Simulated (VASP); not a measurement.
# YPO4 (I4_1/amd) in VASP: further runs, part 2 of 2

VASP 6.6.1.

### 3 Electric field gradients, PBE

The input, INCAR:

```
  PREC = Accurate
  ENCUT = 520
  EDIFF = 1E-8
  ISMEAR = -1
  SIGMA = 0.02
  LREAL = F
  LASPH = T
  NELM = 100
  ALGO = Fast
  ISIF = 2
  LWAVE = F
  LCHARG = F
  GGA = PE
  LEFG = T
  NBANDS = 52
```

The input, KPOINTS:

```
regular mesh
0
Gamma
  5 5 5
```

The input, POSCAR:

```
YPO4
1.0
   -3.4408500000      3.4408500000      3.0088500000
    3.4408500000     -3.4408500000      3.0088500000
    3.4408500000      3.4408500000     -3.0088500000
Y P O
2 2 8
Direct
    0.7500000000      0.2500000000      0.5000000000
    0.0000000000      0.0000000000      0.0000000000
    0.5000000000      0.5000000000      0.0000000000
    0.2500000000      0.7500000000      0.5000000000
    0.5153533004      0.3393795537      0.1759737468
    0.0893795537      0.4134058069      0.3240262532
    0.1634058069      0.3393795537      0.8240262532
    0.0893795537      0.7653533004      0.6759737468
    0.2346466996      0.9106204463      0.3240262532
    0.6606204463      0.4846466996      0.8240262532
    0.5865941931      0.9106204463      0.6759737468
    0.6606204463      0.8365941931      0.1759737468
```

Potentials or basis: VASP PAW PBE potentials, release 64 (Y_sv, P, O).

Started as:

```console
$ cat potpaw_PBE.64/Y_sv/POTCAR potpaw_PBE.64/P/POTCAR potpaw_PBE.64/O/POTCAR > POTCAR
$ mpirun -np 1 vasp_std > vasp.out
```

OUTCAR:

```text
PREC = Accurate
   ENCUT = 520
   EDIFF = 1E-8
   ISMEAR = -1
   LREAL = F
   LASPH = T
   NELM = 100
   ISIF = 2
   GGA = PE

 ion  position               nearest neighbor table
   1  0.750  0.250  0.500-   7 2.29  12 2.29  10 2.29   5 2.29   8 2.37   9 2.37   6 2.37  11 2.37
                             4 3.01   4 3.01   2 3.76   2 3.76   2 3.76   2 3.76
   2  0.000  0.000  0.000-   6 2.29  11 2.29   9 2.29   8 2.29   5 2.37  10 2.37  12 2.37   7 2.37
                             3 3.01   3 3.01   1 3.76   1 3.76   1 3.76   1 3.76
   3  0.500  0.500  0.000-   5 1.55  10 1.55   7 1.55  12 1.55   2 3.01   2 3.01
   4  0.250  0.750  0.500-   8 1.55   9 1.55   6 1.55  11 1.55   1 3.01   1 3.01
   5  0.515  0.339  0.176-   3 1.55   1 2.29   2 2.37
   6  0.089  0.413  0.324-   4 1.55   2 2.29   1 2.37
   7  0.163  0.339  0.824-   3 1.55   1 2.29   2 2.37
   8  0.089  0.765  0.676-   4 1.55   2 2.29   1 2.37
   9  0.235  0.911  0.324-   4 1.55   2 2.29   1 2.37
  10  0.661  0.485  0.824-   3 1.55   1 2.29   2 2.37
  11  0.587  0.911  0.676-   4 1.55   2 2.29   1 2.37
  12  0.661  0.837  0.176-   3 1.55   1 2.29   2 2.37

  LATTYP: Found a body centered tetragonal cell.
 ALAT       =     6.8817000000
 C/A-ratio  =     0.8744496273

  Lattice vectors:

 A1 = (  -3.4408500000,   3.4408500000,   3.0088500000)
 A2 = (   3.4408500000,  -3.4408500000,   3.0088500000)
 A3 = (   3.4408500000,   3.4408500000,  -3.0088500000)

Analysis of symmetry for initial positions (statically):
=====================================================================
 Subroutine PRICEL returns:
 Original cell was already a primitive cell.

 Routine SETGRP: Setting up the symmetry group for a
 body centered tetragonal supercell.

 Subroutine GETGRP returns: Found 16 space group operations
 (whereof  8 operations were pure point group operations)
 out of a pool of 16 trial point group operations.

The static configuration has the point symmetry D_2d.
 The point group associated with its full space group is D_4h.

Analysis of symmetry for dynamics (positions and initial velocities):
=====================================================================
 Subroutine PRICEL returns:
 Original cell was already a primitive cell.

 Routine SETGRP: Setting up the symmetry group for a
 body centered tetragonal supercell.

 Subroutine GETGRP returns: Found 16 space group operations
 (whereof  8 operations were pure point group operations)
 out of a pool of 16 trial point group operations.

The dynamic configuration has the point symmetry D_2d.
 The point group associated with its full space group is D_4h.

 Subroutine INISYM returns: Found 16 space group operations
 (whereof  8 operations are pure point group operations),
 and found     1 'primitive' translations

----------------------------------------------------------------------------------------

                                     Primitive cell

  volume of cell :     142.4925

  direct lattice vectors                    reciprocal lattice vectors
    -3.440850000  3.440850000  3.008850000     0.000000000  0.145312931  0.166176446
     3.440850000 -3.440850000  3.008850000     0.145312931  0.000000000  0.166176446
[... 159 lines left out ...]
      3     -18.2047      2.00000
      4     -18.1063      2.00000
      5     -18.1063      2.00000
      6     -18.0539      2.00000
[... 979 lines left out ...]
     51      12.0265      0.00000
     52      12.0295      0.00000

------------------------ aborting loop because EDIFF is reached ----------------------------------------

  FORCE on cell =-STRESS in cart. coord.  units (eV):
  Direction    XX          YY          ZZ          XY          YZ          ZX
  --------------------------------------------------------------------------------------
  -------------------------------------------------------------------------------------
  Total        3.6173488      3.6173488      3.9857814      0.0000000     -0.0000000      0.0000000
  in kB       40.6732580     40.6732580     44.8158922      0.0000000     -0.0000000      0.0000000
  external PRESSURE =      42.0541360 kB  Pullay stress =       0.0000000 kB

 VOLUME and BASIS-vectors are now :
 -----------------------------------------------------------------------------
  energy-cutoff  :      520.00
  volume of cell :      142.49
      direct lattice vectors                 reciprocal lattice vectors
    -3.440850000  3.440850000  3.008850000     0.000000000  0.145312931  0.166176446
     3.440850000 -3.440850000  3.008850000     0.145312931  0.000000000  0.166176446
     3.440850000  3.440850000 -3.008850000     0.145312931  0.145312931  0.000000000

 POSITION                                       TOTAL-FORCE (eV/Angst)
 -----------------------------------------------------------------------------------
      0.00000      3.44085      1.50442        -0.000000     -0.000000      0.000000
      0.00000      0.00000      0.00000        -0.000000     -0.000000      0.000000
      0.00000      0.00000      3.00885        -0.000000     -0.000000      0.000000
      3.44085      0.00000      1.50442        -0.000000     -0.000000      0.000000
      0.00000      1.21100      2.04228         0.000000     -0.036578      0.045238
      2.22985      0.00000      0.53786         0.036578     -0.000000      0.045238
      3.44085      2.22985     -0.96657        -0.000000      0.036578      0.045238
      4.65185      0.00000      0.53786        -0.036578     -0.000000      0.045238
      3.44085     -1.21100      2.47099        -0.000000      0.036578     -0.045238
      2.22985      3.44085      0.96657         0.036578     -0.000000     -0.045238
      3.44085      1.21100      2.47099         0.000000     -0.036578     -0.045238
      1.21100      0.00000      3.97542        -0.036578      0.000000     -0.045238
 -----------------------------------------------------------------------------------
    total drift:                               -0.000000     -0.000000      0.000000

  FREE ENERGIE OF THE ION-ELECTRON SYSTEM (eV)
  ---------------------------------------------------
  free  energy   TOTEN  =       -99.7618363648 eV

  energy  without entropy=      -99.7618363648  energy(sigma->0) =      -99.76183636

 Electric field gradients (V/A^2)
---------------------------------------------------------------------
 ion       V_xx      V_yy      V_zz      V_xy      V_xz      V_yz
---------------------------------------------------------------------
   1      10.174    10.174   -20.348     0.000     0.000     0.000
   2      10.174    10.174   -20.348     0.000     0.000     0.000
   3       4.810     4.810    -9.620     0.000     0.000     0.000
   4       4.810     4.810    -9.620     0.000     0.000     0.000
   5     -51.704    31.142    20.561     0.001     0.001   -62.706
   6      31.142   -51.703    20.561     0.000    62.708     0.001
   7     -51.703    31.142    20.561     0.000     0.001    62.708
   8      31.142   -51.704    20.561     0.001   -62.706     0.001
   9     -51.704    31.142    20.561     0.001     0.001   -62.706
  10      31.142   -51.704    20.561     0.001   -62.706     0.001
  11     -51.703    31.142    20.561     0.000     0.001    62.708
  12      31.142   -51.703    20.561     0.000    62.708     0.001
---------------------------------------------------------------------

 Electric field gradients after diagonalization (V/A^2)
 (convention: |V_zz| > |V_xx| > |V_yy|)
----------------------------------------------------------------------
 ion       V_xx      V_yy      V_zz     asymmetry (V_yy - V_xx)/ V_zz
----------------------------------------------------------------------
   1      10.174    10.174   -20.348       0.000
   2      10.174    10.174   -20.348       0.000
   3       4.810     4.810    -9.620       0.000
   4       4.810     4.810    -9.620       0.000
   5     -51.704   -37.077    88.781       0.165
   6     -51.703   -37.079    88.782       0.165
   7     -51.703   -37.079    88.782       0.165
   8     -51.704   -37.077    88.781       0.165
   9     -51.704   -37.077    88.781       0.165
  10     -51.704   -37.077    88.781       0.165
  11     -51.703   -37.079    88.782       0.165
  12     -51.703   -37.079    88.782       0.165
----------------------------------------------------------------------

           NMR quadrupolar parameters

 Cq : quadrupolar parameter    Cq=e*Q*V_zz/h
 eta: asymmetry parameters     (V_yy - V_xx)/ V_zz
 Q  : nuclear electric quadrupole moment in mb (millibarn)
----------------------------------------------------------------------
 ion       Cq(MHz)       eta       Q (mb)
----------------------------------------------------------------------
   1      -0.049       0.000       1.000
   2      -0.049       0.000       1.000
   3      -0.023       0.000       1.000
   4      -0.023       0.000       1.000
   5       0.215       0.165       1.000
   6       0.215       0.165       1.000
   7       0.215       0.165       1.000
   8       0.215       0.165       1.000
   9       0.215       0.165       1.000
  10       0.215       0.165       1.000
  11       0.215       0.165       1.000
  12       0.215       0.165       1.000
----------------------------------------------------------------------
```

Run time: 7.9 min. Hardware: 1 thread of Intel Xeon Platinum 8488C (Sapphire Rapids), shared host; peak memory 0.4 GiB.

Results:

```yaml
Free_energy: -99.7618 eV
Pressure: 4.2 GPa
Largest_force: 0.058 eV/Å
Band_gap_on_the_k_mesh: 6.04 eV, indirect (least direct gap 6.15 eV)
```

Forces in eV/Å, atoms in the order of the input:
```
Y    0.000  0.000  0.000
Y    0.000  0.000  0.000
P    0.000  0.000  0.000
P    0.000  0.000  0.000
O    0.000 -0.037  0.045
O    0.037  0.000  0.045
O    0.000  0.037  0.045
O   -0.037  0.000  0.045
O    0.000  0.037 -0.045
O    0.037  0.000 -0.045
O    0.000 -0.037 -0.045
O   -0.037  0.000 -0.045
```

Stress tensor (GPa, compression positive):
```
4.07 0.00 0.00
0.00 4.07 0.00
0.00 0.00 4.48
```

Electric field gradients, principal values (V/Å²):
```tsv
atom	Vxx	Vyy	Vzz
1 Y	10.174	10.174	-20.348
2 Y	10.174	10.174	-20.348
3 P	4.810	4.810	-9.620
4 P	4.810	4.810	-9.620
5 O	-37.077	-51.704	88.781
6 O	-37.079	-51.703	88.782
7 O	-37.079	-51.703	88.782
8 O	-37.077	-51.704	88.781
9 O	-37.077	-51.704	88.781
10 O	-37.077	-51.704	88.781
11 O	-37.079	-51.703	88.782
12 O	-37.079	-51.703	88.782
```

Caveat: an odd mesh through Γ misses points on the zone boundary, where band edges often lie.
